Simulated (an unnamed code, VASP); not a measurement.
# Cross-check of CoO between VASP and the unnamed code, part 2 of 3

Aim: how closely do two programs agree when they are given the same cell, functional and k mesh? The cell is taken from a series of runs on this material, whose earlier steps may have relaxed, scaled, displaced or heated it; both programs get it as it stands.

VASP 6.6.1 and the unnamed code.

So far: Starting point; the unnamed code: single point, PBE, DFT+U.

In doubt: warnings of the run leave room for a lower electronic state (step 6), so energies may not be the lowest and differences between runs may mislead.

## Step 3: VASP: single point, PBE, DFT+U

Level of this step: PBE, DFT+U (Co d 3.5 eV), spin-polarised from an antiferromagnetic start; plane waves and PAW (Co, O) (VASP).

The same cell, functional, mesh and smearing now go to VASP, with its own data sets.

Lines of VASP's logs that name or quote its potential files are left out.

Input file INCAR:

```
SYSTEM = CoO
PREC = Accurate
ENCUT = 520
EDIFF = 1E-06
NELM = 200
ISMEAR = -1
SIGMA = 0.05
LREAL = .FALSE.
ALGO = Normal
GGA = PE
NBANDS = 23
ISPIN = 2
MAGMOM = 2.53 -2.53 0 -0
LDAU = .TRUE.
LDAUTYPE = 2
LDAUL = 2 -1
LDAUU = 3.5 0
LDAUJ = 0 0
LDAUPRINT = 1
LASPH = .TRUE.
LMAXMIX = 4
LORBIT = 11
LWAVE = .FALSE.
LCHARG = .FALSE.
ISIF = 2
GGA_COMPAT = .FALSE.
KPAR = 2
```

Input file POSCAR:

```
CoO
1.0
    1.5054695450      0.8691832470      2.4399269060
    1.5054695450     -0.8691832470     -2.4399269060
   -1.5054695450      4.3459162350     -2.4399269060
Co O
2 2
Direct
    0.0000000000      0.5000000000      0.5000000000
    0.0000000000      0.0000000000      0.0000000000
    0.5000000000      0.7500000000      0.2500000000
    0.5000000000      0.2500000000      0.7500000000
```

Input file KPOINTS:

```
Automatic mesh
0
Gamma
10 10 10
0 0 0
```

The projector-augmented-wave data sets are Co and O (PBE family, release 64).

On the command line:

```bash
$ mpirun -np 2 vasp_std
```

Numbers of over 12 decimals in the logs are rounded to 6 here.

What it wrote:

```text
[banner, memory and clock lines left out]
running    2 mpi-ranks, on    1 nodes
 distrk:  each k-point on    1 cores,    2 groups
 distr:  one band on    1 cores,    1 groups

 POSCAR found type information on POSCAR CoO
 POSCAR found :  2 types and       4 ions
 LDA part: xc-table for (Slater+PW92), standard interpolation
 POSCAR, INCAR and KPOINTS ok, starting setup
 FFT: planning ... GRIDC
 FFT: planning ... GRID_SOFT
 FFT: planning ... GRID
 WAVECAR not read
 entering main loop
       N       E                     dE             d eps       ncg     rms          rms(c)
DAV:   1     0.245200102873E+03    0.24520E+03   -0.14197E+04 26336   0.161E+03
DAV:   2    -0.205716628535E+00   -0.24541E+03   -0.22259E+03 27435   0.347E+02
DAV:   3    -0.254860104197E+02   -0.25280E+02   -0.24389E+02 30697   0.131E+02
DAV:   4    -0.260425092232E+02   -0.55650E+00   -0.55512E+00 28906   0.202E+01
DAV:   5    -0.260596279496E+02   -0.17119E-01   -0.17117E-01 34895   0.332E+00    0.222E+01
DAV:   6    -0.228725462723E+02    0.31871E+01   -0.29772E+01 37375   0.992E+01    0.249E+01
DAV:   7    -0.223777789162E+02    0.49477E+00   -0.12426E+01 32314   0.655E+01    0.110E+01
DAV:   8    -0.226192225657E+02   -0.24144E+00   -0.15887E+00 35371   0.137E+01    0.730E+00
DAV:   9    -0.232938483343E+02   -0.67463E+00   -0.32018E+00 43760   0.217E+01    0.363E+00
DAV:  10    -0.237811171233E+02   -0.48727E+00   -0.38554E-01 35653   0.116E+01    0.229E+00
DAV:  11    -0.239994450894E+02   -0.21833E+00   -0.94028E-02 37410   0.716E+00    0.134E+00
DAV:  12    -0.241321155678E+02   -0.13267E+00   -0.47273E-02 38525   0.477E+00    0.939E-01
DAV:  13    -0.241591012085E+02   -0.26986E-01   -0.13888E-02 38825   0.219E+00    0.669E-01
DAV:  14    -0.241980645843E+02   -0.38963E-01   -0.21977E-02 39010   0.345E+00    0.273E-01
DAV:  15    -0.242026769493E+02   -0.46124E-02   -0.72715E-03 39156   0.135E+00    0.124E-01
DAV:  16    -0.242032848376E+02   -0.60789E-03   -0.10004E-03 39672   0.450E-01    0.694E-02
DAV:  17    -0.242035175124E+02   -0.23267E-03   -0.16635E-04 40282   0.259E-01    0.345E-02
DAV:  18    -0.242035653063E+02   -0.47794E-04   -0.56377E-05 37174   0.159E-01    0.175E-02
DAV:  19    -0.242035887472E+02   -0.23441E-04   -0.17228E-05 39232   0.848E-02    0.738E-03
DAV:  20    -0.242035912415E+02   -0.24943E-05   -0.69650E-06 38795   0.559E-02    0.371E-03
DAV:  21    -0.242035921546E+02   -0.91309E-06   -0.10478E-06 17931   0.186E-02
   1 F= -.24203592E+02 E0= -.24203592E+02  d E =-.345919E-10  mag=    -0.0000
```

From OUTCAR (step 3):

```text
ion  position               nearest neighbor table
   1  0.000  0.500  0.500-   4 2.12   3 2.12   4 2.12   3 2.12   4 2.12   3 2.12   2 3.00   2 3.00
                             2 3.01   2 3.01   2 3.01   2 3.01
   2  0.000  0.000  0.000-   3 2.12   4 2.12   4 2.12   3 2.12   3 2.12   4 2.12   1 3.00   1 3.00
                             1 3.01   1 3.01   1 3.01   1 3.01
   3  0.500  0.750  0.250-   1 2.12   2 2.12   2 2.12   1 2.12   1 2.12   2 2.12
   4  0.500  0.250  0.750-   2 2.12   1 2.12   2 2.12   1 2.12   2 2.12   1 2.12

  LATTYP: Found a base centered monoclinic cell.
 ALAT       =     5.1802404668
 B/A-ratio  =     0.5812353904
 C/A-ratio  =     1.0067292272
 COS(beta)  =    -0.3355764091

 Subroutine GETGRP returns: Found  4 space group operations
 (whereof  4 operations were pure point group operations)

The static configuration has the point symmetry C_2h.

 Found    282 irreducible k-points:

   k-points           NKPTS =    282   k-points in BZ     NKDIM =    282   number of bands    NBANDS=     23

   dimension x,y,z NGX =    24 NGY =   24 NGZ =   40
   dimension x,y,z NGXF=    48 NGYF=   48 NGZF=   80

   ENCUT  =  520.0 eV  38.22 Ry    6.18 a.u.   5.57  5.57  9.68*2*pi/ulx,y,z

   NELECT =      30.0000    total number of electrons

 k-points in reciprocal lattice and weights: Automatic mesh
   0.00000000  0.00000000  0.00000000       0.001
   0.10000000 -0.00000000  0.00000000       0.004
   0.20000000 -0.00000000  0.00000000       0.004
   0.30000000 -0.00000000  0.00000000       0.004
   0.40000000  0.00000000  0.00000000       0.004
   0.50000000  0.00000000  0.00000000       0.002
  -0.00000000  0.10000000  0.00000000       0.004
   0.10000000  0.10000000  0.00000000       0.004
   0.20000000  0.10000000  0.00000000       0.004
[...]
0.0000  0.2528 -0.0528 -0.0000  0.8682

spin component  2

  0.9832  0.0000 -0.0000 -0.0172  0.0000
  0.0000  0.9939 -0.0015 -0.0000 -0.0188
 -0.0000 -0.0015  0.9659  0.0000 -0.0008
 -0.0172 -0.0000  0.0000  0.9938  0.0000
  0.0000 -0.0188 -0.0008  0.0000  0.9813

 occupancies and eigenvectors

  o =  0.0413  v = -0.8147  0.0000 -0.0000 -0.5799 -0.0000  0.0000  0.0000  0.0000  0.0000  0.0000      0.0000  0.0000  0.0000  0.0000  0.0000  0.0000  0.0000  0.0000  0.0000  0.0000
  o =  0.1479  v = -0.5799 -0.0000  0.0000  0.8147  0.0000  0.0000  0.0000  0.0000  0.0000  0.0000      0.0000  0.0000  0.0000  0.0000  0.0000  0.0000  0.0000  0.0000  0.0000  0.0000
  o =  0.1501  v =  0.0000 -0.9241  0.1776 -0.0000  0.3384  0.0000  0.0000  0.0000  0.0000  0.0000      0.0000  0.0000  0.0000  0.0000  0.0000  0.0000  0.0000  0.0000  0.0000  0.0000
  o =  0.9548  v =  0.0000  0.3446  0.7699  0.0000  0.5371  0.0000  0.0000  0.0000  0.0000  0.0000      0.0000  0.0000  0.0000  0.0000  0.0000  0.0000  0.0000  0.0000  0.0000  0.0000
  o =  0.9641  v =  0.0000 -0.1652  0.6129  0.0000 -0.7727  0.0000  0.0000  0.0000  0.0000  0.0000      0.0000  0.0000  0.0000  0.0000  0.0000  0.0000  0.0000  0.0000  0.0000  0.0000
  o =  0.9650  v =  0.0000  0.0000  0.0000  0.0000  0.0000 -0.0000 -0.3016 -0.8687 -0.0000 -0.3928      0.0000  0.0000  0.0000  0.0000  0.0000  0.0000  0.0000  0.0000  0.0000  0.0000
  o =  0.9686  v =  0.0000  0.0000  0.0000  0.0000  0.0000 -0.0000 -0.4999  0.4950 -0.0000 -0.7107      0.0000  0.0000  0.0000  0.0000  0.0000  0.0000  0.0000  0.0000  0.0000  0.0000
  o =  0.9705  v =  0.0000  0.0000  0.0000  0.0000  0.0000 -0.8048  0.0000 -0.0000 -0.5936  0.0000      0.0000  0.0000  0.0000  0.0000  0.0000  0.0000  0.0000  0.0000  0.0000  0.0000
  o =  1.0064  v =  0.0000  0.0000  0.0000  0.0000  0.0000 -0.5936  0.0000 -0.0000  0.8048 -0.0000      0.0000  0.0000  0.0000  0.0000  0.0000  0.0000  0.0000  0.0000  0.0000  0.0000
  o =  1.0074  v =  0.0000  0.0000  0.0000  0.0000  0.0000  0.0000  0.8119 -0.0180 -0.0000 -0.5836      0.0000  0.0000  0.0000  0.0000  0.0000  0.0000  0.0000  0.0000  0.0000  0.0000

 average (electrostatic) potential at core
       1 -81.0294       2 -81.0294       3 -67.6268       4 -67.6268

 E-fermi :   8.0322

 spin component 1
 k-point     1 :       0.0000    0.0000    0.0000
  band No.  band energies     occupation
    ...
     11       5.3633      1.00000
     12       5.4361      1.00000
     13       5.7602      1.00000
     14       6.1615      1.00000
     15       6.9659      1.00000
     16       9.4438      0.00000
     17       9.4831      0.00000
     18      10.5565      0.00000
     19      11.0003      0.00000
     20      13.3733      0.00000
    ...

 k-point     2 :       0.1000   -0.0000    0.0000
  band No.  band energies     occupation
    ...
     11       5.0249      1.00000
     12       5.5454      1.00000
     13       6.0833      1.00000
     14       6.2027      1.00000
     15       6.9506      1.00000
     16       9.4633      0.00000
     17      10.1550      0.00000
     18      10.4788      0.00000
     19      10.8711      0.00000
     20      14.0108      0.00000
    ...

 k-point     3 :       0.2000   -0.0000    0.0000
  band No.  band energies     occupation
    ...
     11       4.7576      1.00000
     12       5.7608      1.00000
     13       6.0970      1.00000
     14       6.4446      1.00000
     15       6.8096      1.00000
     16       9.4520      0.00000
     17      10.4523      0.00000
     18      10.7854      0.00000
     19      11.5109      0.00000
     20      15.1816      0.00000
    ...

 k-point     4 :       0.3000   -0.0000    0.0000
  band No.  band energies     occupation
    ...
     11       4.8166      1.00000
     12       5.7462      1.00000
     13       6.1527      1.00000
     14       6.4052      1.00000
     15       6.5804      1.00000
     16       9.4919      0.00000
     17      10.6184      0.00000
     18      10.9312      0.00000
     19      12.6926      0.00000
     20      15.4130      0.00000
    ...

 k-point     5 :       0.4000    0.0000    0.0000
  band No.  band energies     occupation
    ...
     11       4.8253      1.00000
     12       5.5466      1.00000
     13       5.9560      1.00000
     14       6.3141      1.00000
     15       6.5688      1.00000
     16       9.5845      0.00000
     17      10.8428      0.00000
     18      11.1654      0.00000
     19      13.2526      0.00000
     20      14.7408      0.00000
    ...

 k-point     6 :       0.5000    0.0000    0.0000
  band No.  band energies     occupation
    ...
     11       4.7642      1.00000
     12       5.3924      1.00000
     13       5.7852      1.00000
     14       6.3567      1.00000
     15       6.5712      1.00000
     16       9.6430      0.00000
     17      10.9441      0.00000
     18      11.2722      0.00000
     19      13.3239      0.00000
     20      14.3918      0.00000
    ...

  Total        0.8513796      0.9498204      1.4287724      0.0000000     -0.4745905     -0.0000000
  in kB       35.6034796     39.7201340     59.7492195      0.0000000    -19.8466963     -0.0000000
  external PRESSURE =      45.0242777 kB  Pullay stress =       0.0000000 kB

  energy-cutoff  :      520.00
  volume of cell :       38.31
      direct lattice vectors                 reciprocal lattice vectors
     1.505469545  0.869183247  2.439926906     0.332122295  0.191750896  0.136616114
     1.505469545 -0.869183247 -2.439926906     0.332122295  0.000000000 -0.204924172
    -1.505469545  4.345916235 -2.439926906     0.000000000  0.191750896 -0.068308057

 POSITION                                       TOTAL-FORCE (eV/Angst)
 -----------------------------------------------------------------------------------
      0.00000      1.73837     -2.43993         0.000000     -0.000000      0.000000
      0.00000      0.00000      0.00000         0.000000     -0.000000      0.000000
      1.50547      0.86918     -1.21996        -0.000000     -0.000000     -0.000000
      0.00000      3.47673     -1.21996         0.000000      0.000000     -0.000000
 -----------------------------------------------------------------------------------
    total drift:                                0.000000     -0.000000     -0.000000

  FREE ENERGIE OF THE ION-ELECTRON SYSTEM (eV)
  ---------------------------------------------------
  free  energy   TOTEN  =       -24.2035921546 eV

  energy  without entropy=      -24.2035921545  energy(sigma->0) =      -24.20359215

 total charge
# of ion       s       p       d       tot
------------------------------------------
    1        0.304   0.372   7.152   7.828
    2        0.304   0.372   7.152   7.828
    3        1.554   3.459   0.000   5.013
    4        1.554   3.459   0.000   5.013
--------------------------------------------------
tot          3.716   7.662  14.304  25.681

 magnetization (x)
# of ion       s       p       d       tot
------------------------------------------
    1        0.005   0.002   2.658   2.665
    2       -0.005  -0.002  -2.658  -2.665
    3        0.000   0.000   0.000   0.000
    4        0.000   0.000   0.000   0.000
--------------------------------------------------
tot          0.000   0.000   0.000   0.000

[... 1 further part left out ...]
```

The run ends at a pressure of 4.50 GPa.

## Step 4: Side by side

Known differences besides the potentials themselves: VASP starts from the moments at which the unnamed code ended; U acts on the PAW sphere in VASP and on atomic orbitals in the unnamed code, so only states and trends compare; the data sets hold 46 valence electrons in the unnamed code (on its default PAW (the set named soft_2) files) and 30 in VASP; the cutoff is 420 eV in the unnamed code and 520 eV in VASP; site moments are counted in spheres of each program's own size. Total energies have different zeros and are not compared.

Both answers:

```csv
quantity,unnamed code,VASP,difference
gap on the k mesh (eV),2.385,2.478,-0.093
moment on Co1 (μB),2.53,2.67,-0.14
moment on Co2 (μB),-2.53,-2.67,+0.14
```

A gap on the mesh is an upper bound, since the band edges may lie between its points.

## Step 5: Further runs

Further runs change the set-up of one program: the unnamed code's method, potentials or start, or VASP's data sets, cutoff or form of LDA. The table gives the unnamed code less VASP for each quantity, since a change that brings one quantity closer may part another. Site moments also change with the sphere that a data set brings.

```csv
run,gap on the k mesh (eV),moment on Co1 (μB),moment on Co2 (μB)
as above,-0.093,-0.14,0.14
VASP with the data sets Co_sv and O,0.13,-0.078,0.078
```

## Step 6: unnamed code: single point, PBE, pair 2

With cell and atoms fixed, the geometry can't cause a difference; cores, projectors, grids and the points listed under the comparison can. This pair takes another cell of the material, with 6 atoms against 4 for the pair before.

The cell is taken from a series of runs on this material, whose earlier steps may have relaxed, scaled, displaced or heated it; both programs get it as it stands.

Input file input.yaml:

```yaml
crystal:
  lattice:
    - [-3.01093909, 0.0, 0.0]
    - [0.0, -3.476732988, -2.439926906]
    - [1.505469545, -0.869183247, 4.879853812]
  atoms:
    - { symbol: Co, position: [0.666666667, 0.666666667, 0.333333333], spin: 3.0 }
    - { symbol: Co, position: [0.0, 0.0, 0.0], spin: 3.0 }
    - { symbol: Co, position: [0.333333333, 0.333333333, 0.666666667], spin: 3.0 }
    - { symbol: O, position: [0.0, 0.5, 0.0] }
    - { symbol: O, position: [0.333333333, 0.833333333, 0.666666667] }
    - { symbol: O, position: [0.666666667, 0.166666667, 0.333333333] }
magnetization:
  spin_polarized: true
kpoints:
  mp_grid: { grid: [9, 7, 9] }
hamiltonian:
  xc: pbe
scf:
  occupations: { method: fermi_dirac, width: 0.05 }
output:
  eigenvalues: true
```

On the command line:

```bash
$ dft run input.yaml --threads 4 --pin off --max-ram 8192MiB --backend cpu --events-out ev --progress --plain --runs-dir out
```

What it wrote:

```text
[...]
Crystal: 6 atoms, lattice volume = 57.469 Å³
Basis set: ecut = 420 eV, 1103 PW (Γ)
Bands: 47, of which v1, the nominal top of the filled ones, is band 35 counted from 1 (34 counted from 0)
Symmetry: 12 space group operations
[...]
k-points: 160 of 567
[...]
Starting moments: Σ|m| = 9 μB on 3 of 6 sites
[...]
k-point 0 ↑: bands = [... 31 lower, 11.7629, 11.7629, 12.1363, 12.1363, 12.1979, 12.1979, 13.3845, 13.3845, ... 8 higher]
  k-point 1 ↑: bands = [... 31 lower, 11.6597, 11.8494, 12.0362, 12.1396, 12.2158, 12.2411, 12.8349, 13.8053, ... 8 higher]
  k-point 2 ↑: bands = [... 31 lower, 11.9129, 11.9162, 12.0803, 12.1770, 12.2251, 12.2400, 12.2647, 14.0362, ... 8 higher]
  k-point 159 ↓: bands = [... 31 lower, 14.2017, 14.2079, 15.0245, 15.7434, 15.7713, 16.2611, 16.4363, 16.6901, ... 8 higher]
[key lines of the parts left out:]
SCF converged after 14 iterations
Magnetization: 8.7322 μB (38.8661 up, 30.1339 down)
Free energy (F): -17076.349081 eV
Fermi energy:    14.067657 eV
```

Run time: 25 s. Hardware: 4 threads of Arm Neoverse V1, shared host; peak memory 0.87 GiB.

## Step 7: VASP: single point, PBE, pair 2

The same cell, functional, mesh and smearing now go to VASP, with its own data sets.

INCAR, as its differences from that of step 3:

```diff
@@ -10,11 +10,5 @@
 GGA = PE
-NBANDS = 23
+NBANDS = 36
 ISPIN = 2
-MAGMOM = 2.53 -2.53 0 -0
-LDAU = .TRUE.
-LDAUTYPE = 2
-LDAUL = 2 -1
-LDAUU = 3.5 0
-LDAUJ = 0 0
-LDAUPRINT = 1
+MAGMOM = 2.48 2.48 2.48 0.32 0.32 0.32
 LASPH = .TRUE.
```

Input file POSCAR:

```
CoO
1.0
   -3.0109390900      0.0000000000      0.0000000000
    0.0000000000     -3.4767329880     -2.4399269060
    1.5054695450     -0.8691832470      4.8798538120
Co O
3 3
Direct
    0.6666666667      0.6666666667      0.3333333333
    0.0000000000      0.0000000000      0.0000000000
    0.3333333333      0.3333333333      0.6666666667
    0.0000000000      0.5000000000      0.0000000000
    0.3333333333      0.8333333333      0.6666666667
    0.6666666667      0.1666666667      0.3333333333
```

Input file KPOINTS:

```
Automatic mesh
0
Gamma
9 7 9
0 0 0
```

On the command line:

```bash
$ mpirun -np 2 vasp_std
```

What it wrote:

```text
[banner, memory and clock lines left out]
running    2 mpi-ranks, on    1 nodes
[...]
LDA part: xc-table for (Slater+PW92), standard interpolation
 POSCAR, INCAR and KPOINTS ok, starting setup
[...]
entering main loop
       N       E                     dE             d eps       ncg     rms          rms(c)
DAV:   1     0.429022352441E+03    0.42902E+03   -0.20077E+04 23240   0.154E+03
DAV:   2     0.943048453037E+01   -0.41959E+03   -0.38021E+03 23532   0.372E+02
DAV:   3    -0.449700091656E+02   -0.54400E+02   -0.50281E+02 25688   0.146E+02
DAV:   4    -0.467897022671E+02   -0.18197E+01   -0.18012E+01 26400   0.284E+01
[...]
DAV:  15    -0.391908542043E+02    0.38768E-05   -0.49090E-05 30304   0.942E-02    0.214E-02
DAV:  16    -0.391908616438E+02   -0.74394E-05   -0.24747E-05 27804   0.344E-02    0.254E-02
DAV:  17    -0.391908614019E+02    0.24182E-06   -0.55437E-07 13084   0.734E-03
   1 F= -.39190861E+02 E0= -.39137224E+02  d E =-.107276E+00  mag=     8.6007
```

Hardware: 2 MPI ranks of Intel Xeon Platinum 8259CL at 2.50GHz (Skylake/Cascade Lake), shared host.

OUTCAR, selected parts (step 7):

```text
  Total       -0.1535911     -0.1768587     -0.3170479      0.0000000     -0.0188078      0.0000000
  in kB       -4.2819734     -4.9306510     -8.8389939      0.0000000     -0.5243434      0.0000000
  external PRESSURE =      -6.0172061 kB  Pullay stress =       0.0000000 kB

 POSITION                                       TOTAL-FORCE (eV/Angst)
 -----------------------------------------------------------------------------------
     -1.50547     -2.60755     -0.00000         0.000000      0.000000      0.000000
      0.00000      0.00000      0.00000         0.000000      0.000000     -0.000000
      0.00000     -1.73837      2.43993        -0.000000     -0.000000      0.000000
      0.00000     -1.73837     -1.21996        -0.000000     -0.000000      0.000000
      0.00000     -3.47673      1.21996        -0.000000     -0.000000     -0.000000
     -1.50547     -0.86918      1.21996         0.000000     -0.000000     -0.000000
 -----------------------------------------------------------------------------------
    total drift:                               -0.000000      0.000000      0.000000

  FREE ENERGIE OF THE ION-ELECTRON SYSTEM (eV)
  ---------------------------------------------------
  free  energy   TOTEN  =       -39.1908614019 eV

  energy  without entropy=      -39.0835858889  energy(sigma->0) =      -39.13722365

 magnetization (x)
# of ion       s       p       d       tot
------------------------------------------
    1        0.021   0.018   2.492   2.530
    2        0.021   0.018   2.492   2.530
    3        0.021   0.018   2.492   2.530
    4        0.029   0.258   0.000   0.287
    5        0.029   0.258   0.000   0.287
    6        0.029   0.258   0.000   0.287
--------------------------------------------------
tot          0.148   0.828   7.475   8.451

[... 3 further parts left out ...]
[key lines of the parts left out:]
E-fermi :   8.0258
```

Oxides and halides of Co are often magnetic insulators, and a metal at this level, without U or exact exchange, may be an artefact.

## Step 8: Differences

What differs besides the data sets and the points named for the pairs above, as far as they apply: the data sets hold 69 valence electrons in the unnamed code (on its default PAW (the set named soft_2) files) and 45 in VASP. Total energies have different zeros and are not compared.

The two programs side by side:

```csv
quantity,unnamed code,VASP,difference
total moment (μB),8.73,8.60,+0.13
moment on Co1 (μB),2.48,2.53,-0.05
moment on Co2 (μB),2.48,2.53,-0.05
moment on Co3 (μB),2.48,2.53,-0.05
moment on O4 (μB),0.32,0.29,+0.03
moment on O5 (μB),0.32,0.29,+0.03
moment on O6 (μB),0.32,0.29,+0.03
```

(Continued in part 3 of 3.)

[Lines on the potential files, build, host, timing and source positions are cut from VASP's logs without a mark.]

[Logs are printed without paths, hosts, clocks, repeated set-up lines and the standing remarks that a program may print on its own settings, such as how far it seeks lower states.]

[Hosts, paths, dates, database ids (printed as entryN), source tags and the programs' standing remarks are cut or masked in the printed files.]

[VASP runs that did not converge can be left out without a line of their own.]
